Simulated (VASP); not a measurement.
**CaH2O2: NMR shieldings**

Wanted: the shieldings and field gradients at the nuclei of CaH2O2. The cell has space group C2, a computed entry that need not be the common form of this compound. The start is a computed cell from the Materials Project.

Main program and level: VASP 6.6.1; LDA; plane waves and PAW (Ca_sv, O, H), in the first sound run; inputs show where later runs differ.

## Step 1: The starting structure

The structure is monoclinic, space group C2 (No. 5). The conventional cell has a = 6.317 Å, b = 3.591 Å, c = 5.011 Å, α = 90.00°, β = 97.25°, γ = 90.00°. Ca has 6 O at 2.38 to 2.39 Å nearest. Nearest to O lie 2 H at 0.98 to 2.33 Å and 3 Ca at 2.38 to 2.39 Å. H has 1 O at 0.98 Å nearest. Farther neighbours and most contacts between anions are not listed.

Coordinates:

```cif
data_structure
_symmetry_space_group_name_H-M 'C2'
_symmetry_Int_Tables_number 5
_cell_length_a 6.3170
_cell_length_b 3.5914
_cell_length_c 5.0112
_cell_angle_alpha 90.000
_cell_angle_beta 97.252
_cell_angle_gamma 90.000
_cell_volume 112.78
loop_
_atom_site_label
_atom_site_type_symbol
_atom_site_symmetry_multiplicity
_atom_site_Wyckoff_symbol
_atom_site_fract_x
_atom_site_fract_y
_atom_site_fract_z
_atom_site_occupancy
Ca1 Ca 2 a 0.00000 0.05497 0.00000 1
O1 O 4 c 0.69235 0.05359 0.23030 1
H1 H 4 c 0.71111 0.14198 0.41653 1
```

## Step 2: Relaxation

The atoms are relaxed first inside the given cell, which is kept (ISIF = 2), since values at the nuclei depend on the positions.

The input, INCAR:

```
SYSTEM = CaH2O2
PREC = Accurate
ENCUT = 520
EDIFF = 1E-06
NELM = 100
ISMEAR = 0
SIGMA = 0.05
LREAL = .FALSE.
ALGO = Normal
GGA = CA
NBANDS = 18
LWAVE = .FALSE.
LCHARG = .FALSE.
KPAR = 4
IBRION = 2
NSW = 60
ISIF = 2
EDIFFG = -0.01
```

The input, POSCAR:

```
CaH2O2
1.0
    3.1584910000     -1.7957170000      0.0000000000
    3.1584910000      1.7957170000      0.0000000000
   -0.6325590000      0.0000000000      4.9711240000
Ca O H
1 2 2
Direct
    0.9450350000      0.0549650000      0.0000000000
    0.6387630000      0.7459360000      0.2302980000
    0.2540640000      0.3612370000      0.7697020000
    0.5691350000      0.8530900000      0.4165270000
    0.1469100000      0.4308650000      0.5834730000
```

The input, KPOINTS:

```
Automatic mesh
0
Gamma
7 7 4
0 0 0
```

PAW data sets: Ca_sv, O and H (PBE family, release 64).

Started as:

```sh
$ mpirun -np 4 vasp_std
```

Log:

```text
[banner, memory and clock lines left out]
running    4 mpi-ranks, on    1 nodes
 distrk:  each k-point on    1 cores,    4 groups
 distr:  one band on    1 cores,    1 groups

 POSCAR found type information on POSCAR CaO H
 POSCAR found :  3 types and       5 ions
|                                                                             |
|               ----> ADVICE to this user running VASP <----                  |
|                                                                             |
|     You enforced a specific xc type in the INCAR file but a different       |
|     [... a line on the potential file left out ...]
|     I HOPE YOU KNOW WHAT YOU ARE DOING!                                     |
|                                                                             |

 LDA part: xc-table for (Slater(with rela. corr.)+CA(PZ))
 , standard interpolation
 POSCAR, INCAR and KPOINTS ok, starting setup
 FFT: planning ... GRIDC
 FFT: planning ... GRID_SOFT
 FFT: planning ... GRID
 WAVECAR not read
 entering main loop
       N       E                     dE             d eps       ncg     rms          rms(c)
DAV:   1     0.183965100989E+03    0.18397E+03   -0.12309E+04  2160   0.127E+03
DAV:   2    -0.224395428555E+02   -0.20640E+03   -0.20162E+03  2734   0.334E+02
DAV:   3    -0.332337096021E+02   -0.10794E+02   -0.10765E+02  2558   0.794E+01
DAV:   4    -0.337259607484E+02   -0.49225E+00   -0.49189E+00  3954   0.125E+01
DAV:   5    -0.337283961498E+02   -0.24354E-02   -0.24352E-02  2696   0.867E-01    0.113E+01
DAV:   6    -0.301581249288E+02    0.35703E+01   -0.18943E+01  2308   0.279E+01    0.446E+00
DAV:   7    -0.300241890577E+02    0.13394E+00   -0.93196E-01  2780   0.785E+00    0.258E+00
DAV:   8    -0.299359523787E+02    0.88237E-01   -0.20827E-01  2846   0.407E+00    0.441E-01
DAV:   9    -0.299333350131E+02    0.26174E-02   -0.29992E-02  2794   0.135E+00    0.140E-01
DAV:  10    -0.299336748686E+02   -0.33986E-03   -0.21893E-03  2930   0.355E-01    0.397E-02
DAV:  11    -0.299337282763E+02   -0.53408E-04   -0.15880E-04  2574   0.103E-01    0.221E-02
DAV:  12    -0.299337358086E+02   -0.75323E-05   -0.17734E-05  2878   0.359E-02    0.443E-03
DAV:  13    -0.299337359833E+02   -0.17472E-06   -0.15385E-06  2254   0.107E-02
   1 F= -.29933736E+02 E0= -.29933736E+02  d E =-.299337E+02
 curvature:   0.00 expect dE= 0.000E+00 dE for cont linesearch  0.000E+00
 trial: gam= 0.00000 g(F)=  0.164E-01 g(S)=  0.000E+00 ort = 0.000E+00 (trialstep = 0.100E+01)
 search vector abs. value=  0.164E-01
 bond charge predicted
       N       E                     dE             d eps       ncg     rms          rms(c)
DAV:   1    -0.299166240998E+02    0.17112E-01   -0.31944E+00  2164   0.137E+01    0.497E-01
DAV:   2    -0.299189478834E+02   -0.23238E-02   -0.94696E-02  3100   0.245E+00    0.254E-01
DAV:   3    -0.299178658072E+02    0.10821E-02   -0.24261E-03  2876   0.406E-01    0.146E-01
DAV:   4    -0.299175081019E+02    0.35771E-03   -0.19328E-03  2880   0.342E-01    0.276E-02
DAV:   5    -0.299175138320E+02   -0.57301E-05   -0.28862E-04  2420   0.127E-01    0.125E-02
DAV:   6    -0.299175137331E+02    0.98886E-07   -0.11322E-05  3272   0.236E-02    0.621E-03
DAV:   7    -0.299175134597E+02    0.27341E-06   -0.80681E-07  1412   0.752E-03
   2 F= -.29917513E+02 E0= -.29917513E+02  d E =0.162225E-01
[... from here on, the cycles between the ionic steps are left out ...]
   3 F= -.29935694E+02 E0= -.29935694E+02  d E =-.195778E-02
   4 F= -.29936793E+02 E0= -.29936793E+02  d E =-.109884E-02
   5 F= -.29938947E+02 E0= -.29938947E+02  d E =-.325280E-02
   6 F= -.29938080E+02 E0= -.29938080E+02  d E =-.238644E-02
   7 F= -.29939431E+02 E0= -.29939431E+02  d E =-.373721E-02
   8 F= -.29940019E+02 E0= -.29940019E+02  d E =-.588460E-03
   9 F= -.29940056E+02 E0= -.29940056E+02  d E =-.625385E-03
  10 F= -.29940168E+02 E0= -.29940168E+02  d E =-.111193E-03
  11 F= -.29940491E+02 E0= -.29940491E+02  d E =-.434365E-03
  12 F= -.29941092E+02 E0= -.29941092E+02  d E =-.103519E-02
  13 F= -.29942093E+02 E0= -.29942093E+02  d E =-.203666E-02
  14 F= -.29943116E+02 E0= -.29943116E+02  d E =-.305915E-02
  15 F= -.29943134E+02 E0= -.29943134E+02  d E =-.307771E-02
  16 F= -.29943424E+02 E0= -.29943424E+02  d E =-.289886E-03
  17 F= -.29943694E+02 E0= -.29943694E+02  d E =-.559623E-03
  18 F= -.29943709E+02 E0= -.29943709E+02  d E =-.575045E-03
  19 F= -.29944133E+02 E0= -.29944133E+02  d E =-.423902E-03
  20 F= -.29944480E+02 E0= -.29944480E+02  d E =-.770602E-03
  21 F= -.29944513E+02 E0= -.29944513E+02  d E =-.803431E-03
  22 F= -.29944748E+02 E0= -.29944748E+02  d E =-.235817E-03
  23 F= -.29945360E+02 E0= -.29945360E+02  d E =-.847178E-03
  24 F= -.29946199E+02 E0= -.29946199E+02  d E =-.168657E-02
  25 F= -.29946182E+02 E0= -.29946182E+02  d E =-.166991E-02
  26 F= -.29946516E+02 E0= -.29946516E+02  d E =-.200344E-02
  27 F= -.29946838E+02 E0= -.29946838E+02  d E =-.322183E-03
  28 F= -.29946841E+02 E0= -.29946841E+02  d E =-.324662E-03
  29 F= -.29946951E+02 E0= -.29946951E+02  d E =-.109858E-03
  30 F= -.29947230E+02 E0= -.29947230E+02  d E =-.389079E-03
  31 F= -.29947565E+02 E0= -.29947565E+02  d E =-.724641E-03
  32 F= -.29947308E+02 E0= -.29947308E+02  d E =-.467089E-03
  33 F= -.29947618E+02 E0= -.29947618E+02  d E =-.777678E-03
  34 F= -.29947658E+02 E0= -.29947658E+02  d E =-.398695E-04
  35 F= -.29947660E+02 E0= -.29947660E+02  d E =-.414804E-04
  36 F= -.29947679E+02 E0= -.29947679E+02  d E =-.191860E-04
  37 F= -.29947728E+02 E0= -.29947728E+02  d E =-.680859E-04
 curvature:  -1.15 expect dE=-0.111E-03 dE for cont linesearch -0.282E-04
 ZBRENT: increasing intervall
 opt :   0.8458  next Energy=   -29.947783 (dE=-0.123E-03)
 bond charge predicted
       N       E                     dE             d eps       ncg     rms          rms(c)
DAV:   1    -0.299477659080E+02   -0.37930E-04   -0.27983E-02  2164   0.128E+00    0.280E-02
DAV:   2    -0.299477926399E+02   -0.26732E-04   -0.36360E-04  2926   0.162E-01    0.171E-02
DAV:   3    -0.299477884552E+02    0.41847E-05   -0.86242E-06  2972   0.236E-02    0.809E-03
DAV:   4    -0.299477878612E+02    0.59396E-06   -0.35211E-06  2566   0.151E-02
  38 F= -.29947788E+02 E0= -.29947788E+02  d E =-.128060E-03
 curvature:  -2.27 expect dE=-0.304E-04 dE for cont linesearch -0.695E-05
 trial: gam=-0.04080 g(F)=  0.134E-04 g(S)=  0.000E+00 ort = 0.586E-04 (trialstep = 0.237E+00)
 search vector abs. value=  0.105E-04
 reached required accuracy - stopping structural energy minimisation
```

Elapsed: 99 s, on 4 MPI ranks of Intel Xeon 6975P-C (Granite Rapids), shared host; peak memory 0.84 GiB; 6.2 min of CPU time.

Lines that name or quote the potential files are left out of all logs, and their timing lines are given in words.

Parts of OUTCAR (step 2):

```text
ion  position               nearest neighbor table
   1  0.945  0.055  0.000-   2 2.38   3 2.38   3 2.38   2 2.38   3 2.39   2 2.39
   2  0.639  0.746  0.230-   4 0.98   1 2.38   1 2.38   1 2.39
   3  0.254  0.361  0.770-   5 0.98   1 2.38   1 2.38   1 2.39
   4  0.569  0.853  0.417-   2 0.98
   5  0.147  0.431  0.583-   3 0.98

  LATTYP: Found a base centered monoclinic cell.
 ALAT       =     6.3169820000
 B/A-ratio  =     0.5685363675
 C/A-ratio  =     0.7932914657
 COS(beta)  =    -0.1262288477

 Subroutine GETGRP returns: Found  2 space group operations
 (whereof  2 operations were pure point group operations)

The static configuration has the point symmetry C_2 .

 Found     60 irreducible k-points:

   k-points           NKPTS =     60   k-points in BZ     NKDIM =     60   number of bands    NBANDS=     18

   dimension x,y,z NGX =    28 NGY =   28 NGZ =   40
   dimension x,y,z NGXF=    56 NGYF=   56 NGZF=   80

   ENCUT  =  520.0 eV  38.22 Ry    6.18 a.u.   6.76  6.76  9.32*2*pi/ulx,y,z

   NELECT =      24.0000    total number of electrons

 k-points in reciprocal lattice and weights: Automatic mesh
   0.00000000  0.00000000  0.00000000       0.005
   0.14285714  0.00000000  0.00000000       0.020
   0.28571429  0.00000000  0.00000000       0.020
   0.42857143 -0.00000000  0.00000000       0.020
   0.14285714  0.14285714  0.00000000       0.010
   0.28571429  0.14285714  0.00000000       0.020
   0.42857143  0.14285714  0.00000000       0.020
  -0.42857143  0.14285714 -0.00000000       0.020
  -0.28571429  0.14285714 -0.00000000       0.020
[...]
0.42857143  0.42857143  0.50000000       0.010
  -0.42857143  0.42857143  0.50000000       0.010

 average (electrostatic) potential at core
       1 -46.1263       2 -73.4316       3 -73.4316       4 -37.3644       5 -37.3644

 E-fermi :  -0.6022

 k-point     1 :       0.0000    0.0000    0.0000
  band No.  band energies     occupation
    ...
      8      -4.1186      2.00000
      9      -2.0193      2.00000
     10      -1.9240      2.00000
     11      -0.9455      2.00000
     12      -0.8035      2.00000
     13       2.9187      0.00000
     14       6.6573      0.00000
     15       6.9336      0.00000
     16       7.0159      0.00000
     17       7.4425      0.00000
    ...

 k-point     2 :       0.1429    0.0000    0.0000
  band No.  band energies     occupation
    ...
      8      -4.2564      2.00000
      9      -2.0015      2.00000
     10      -1.8520      2.00000
     11      -1.3086      2.00000
     12      -0.9917      2.00000
     13       3.4973      0.00000
     14       6.2870      0.00000
     15       6.7062      0.00000
     16       7.1228      0.00000
     17       8.1510      0.00000
    ...

 k-point     3 :       0.2857    0.0000    0.0000
  band No.  band energies     occupation
    ...
      8      -4.5655      2.00000
      9      -2.1514      2.00000
     10      -1.8847      2.00000
     11      -1.7098      2.00000
     12      -1.2014      2.00000
     13       4.5632      0.00000
     14       5.8160      0.00000
     15       6.6919      0.00000
     16       7.5949      0.00000
     17       8.8109      0.00000
    ...

  Total       -1.8176092     -1.6910023     -1.2607080      0.0000000      0.0000000      0.2109338
  in kB      -51.6427025    -48.0454934    -35.8197828      0.0000000      0.0000000      5.9931429
  external PRESSURE =     -45.1693263 kB  Pullay stress =       0.0000000 kB

  energy-cutoff  :      520.00
  volume of cell :       56.39
      direct lattice vectors                 reciprocal lattice vectors
     3.158491000 -1.795717000  0.000000000     0.158303443 -0.278440311  0.020143587
     3.158491000  1.795717000  0.000000000     0.158303443  0.278440311  0.020143587
    -0.632559000  0.000000000  4.971124000     0.000000000  0.000000000  0.201161749

 POSITION                                       TOTAL-FORCE (eV/Angst)
 -----------------------------------------------------------------------------------
      3.15849     -1.51442      0.00000         0.000000     -0.004646      0.000000
      4.22638      0.26548      1.12088         0.003654      0.007135     -0.001135
      1.45804      0.26548      3.85024        -0.003654      0.007135      0.001135
      4.13448      0.39492      2.08924         0.005871     -0.004813      0.002223
      1.54994      0.39492      2.88189        -0.005871     -0.004813     -0.002223
 -----------------------------------------------------------------------------------
    total drift:                                0.000000     -0.002425      0.000000

  FREE ENERGIE OF THE ION-ELECTRON SYSTEM (eV)
  ---------------------------------------------------
  free  energy   TOTEN  =       -29.9477878612 eV

  energy  without entropy=      -29.9477878612  energy(sigma->0) =      -29.94778786

 reached required accuracy - stopping structural energy minimisation

[... 3 further parts left out ...]
```

CONTCAR:

```
CaH2O2
   1.00000000000000
     3.1584910000000002   -1.7957170000000000    0.0000000000000000
     3.1584910000000002    1.7957170000000000    0.0000000000000000
    -0.6325590000000000    0.0000000000000000    4.9711239999999997
  Ca              O               H
     1     2     2
Direct
     0.9216762707195043    0.0783237292804954    0.0000000000000000
     0.6177076044371705    0.7655508209298050    0.2254788760733204
     0.2344491790701955    0.3822923955628293    0.7745211239266796
     0.5866239819534245    0.8065500361802997    0.4202742146844238
     0.1934499638197002    0.4133760180465757    0.5797257853155762
```

The PAW data sets were made with PBE, though LDA sets exist; this is a small mismatch. The run keeps the 2 symmetry operations of its start, so it cannot find a distortion of lower symmetry.

Relaxation path (22 of 38):

| step | energy less that of the first step (eV) | largest force (eV/Å) |
| --- | --- | --- |
| 1 | 0.0000 | 0.3257 |
| 3 | -0.0020 | 0.1164 |
| 5 | -0.0052 | 0.0556 |
| 6 | -0.0043 | 0.1304 |
| 8 | -0.0063 | 0.1163 |
| 10 | -0.0064 | 0.1531 |
| 12 | -0.0074 | 0.1303 |
| 13 | -0.0084 | 0.0924 |
| 15 | -0.0094 | 0.1000 |
| 17 | -0.0100 | 0.0823 |
| 19 | -0.0104 | 0.0875 |
| 20 | -0.0107 | 0.1918 |
| 22 | -0.0110 | 0.1463 |
| 24 | -0.0125 | 0.1145 |
| 26 | -0.0128 | 0.1311 |
| 27 | -0.0131 | 0.0569 |
| 29 | -0.0132 | 0.0527 |
| 31 | -0.0138 | 0.0182 |
| 33 | -0.0139 | 0.0215 |
| 34 | -0.0139 | 0.0325 |
| 36 | -0.0139 | 0.0342 |
| 38 | -0.0141 | 0.0081 |

The atoms that moved most (Å):

| atom | dx | dy | dz | length |
| --- | --- | --- | --- | --- |
| H4 | -0.094 | -0.115 | 0.019 | 0.150 |
| H5 | 0.094 | -0.115 | -0.019 | 0.150 |
| Ca1 | 0.000 | 0.084 | 0.000 | 0.084 |
| O3 | 0.002 | 0.073 | 0.024 | 0.077 |
| O2 | -0.002 | 0.073 | -0.024 | 0.077 |

The relaxed structure:

```xyz
5
Lattice="3.1585 -1.7957 0.0000 3.1585 1.7957 0.0000 -0.6326 0.0000 4.9711" Properties=species:S:1:pos:R:3 pbc="T T T"
Ca    3.1585   -1.5144    0.0000
O     4.2264    0.2655    1.1209
O     1.4580    0.2655    3.8502
H     4.1345    0.3949    2.0892
H     1.5499    0.3949    2.8819
```

This step gave:

| Quantity | Value |
| --- | --- |
| free energy (TOTEN) | -29.95 eV |
| Fermi energy | -0.6022 eV |
| pressure | -4.517 GPa |

At LDA, with these data sets, the largest force is down to 0.0081 eV/Å.

(Part 1 of 4 ends here.)

[Lines on the potential files, build, host, timing and source positions are cut from VASP's logs without a mark.]

[Logs are printed without paths, hosts, clocks, repeated set-up lines and the standing remarks that a program may print on its own settings, such as how far it seeks lower states.]

[Hosts, paths, dates, database ids (printed as entryN), source tags and the programs' standing remarks are cut or masked in the printed files.]
